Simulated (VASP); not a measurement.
Set up this calculation in VASP 6.6.1, as the native input.

```
Task                   : single point
Functional             : PBE
Potentials or basis    : VASP PAW PBE potentials, release 64 (Au, Sb)
Cutoff                 : 520 eV
k mesh                 : 2 × 2 × 2
Occupations            : methfessel-paxton, width 0.15 eV
Spin                   : no spin polarisation
Dipole correction      : no
Further INCAR settings : LREAL = Auto; ALGO = Fast; EDIFF = 1e-06; NBANDS = 98
```

The structure of Sb15Au8 (a cell with a defect) lies in POSCAR:

```
Sb15Au8
1.0
    0.0000000000      6.5955720000      6.5955720000
    6.5955720000      0.0000000000      6.5955720000
    6.5955720000      6.5955720000      0.0000000000
Au Sb
8 15
Direct
   -0.0018277414     -0.0020598668      0.0057245983
   -0.0017786175     -0.0018441160      0.4989629406
   -0.0240996535      0.5080047644      0.0084817511
   -0.0022005673      0.5050841686      0.4987720549
    0.5070889985     -0.0226621740      0.0085025226
    0.5044482116     -0.0019113581      0.4990799130
    0.5068686992      0.5075750822      0.0081239353
    0.5069682357      0.5077104003      0.4780699081
    0.1308208750      0.1310978790      0.1193844143
    0.3825295213      0.3829200864      0.3676704613
    0.1244597891      0.1251626849      0.6257639974
    0.3738602960      0.3754146721      0.8753238536
    0.1304839065      0.6187862099      0.1196049410
    0.3827024404      0.8670701343      0.3676267199
    0.1304663189      0.6189711825      0.6316469595
    0.3825843308      0.8670466337      0.8837505678
    0.6185805416      0.1313087781      0.1195936456
    0.8663946812      0.3827949267      0.3676885796
    0.6181993768      0.1309900794      0.6317845518
    0.8665105923      0.3828474619      0.8838478300
    0.8745844182      0.8752360675      0.3755527951
    0.6188379113      0.6188699024      0.6316974479
    0.8663335038      0.8673381171      0.8835806811
```

The input as run:

INCAR

```
SYSTEM = Sb15Au8
  PREC = Accurate
  ENCUT = 520
  EDIFF = 1E-6
  ISMEAR = 1
  SIGMA = 0.15
  LREAL = Auto
  LASPH = .TRUE.
  NELM = 100
  ALGO = Fast
  ISIF = 2
  LWAVE = .FALSE.
  LCHARG = .TRUE.
  GGA = PE
  LELF = .TRUE.
  LVHAR = .TRUE.
  NBANDS = 98
```

KPOINTS

```
regular mesh
0
G
  2 2 2
  0 0 0
```

Potentials or basis: VASP PAW PBE potentials, release 64 (Au, Sb).

The run is started by

```bash
$ cat potpaw_PBE.64/Au/POTCAR potpaw_PBE.64/Sb/POTCAR > POTCAR
$ mpirun -np 1 vasp_std > vasp.out
```

It gave:

```
Pressure               : 8.1 GPa
Largest force          : 0.020 eV/Å
Band gap on the k mesh : none (metal or under the smearing width)
```

Caveat: the k mesh is coarse (spacing up to 0.41 Å⁻¹), so the values aren't converged.

It took 13 min on 1 thread of Intel(R) Xeon(R) Platinum 8559C (Emerald Rapids) (shared host), peak memory 0.82 GiB.
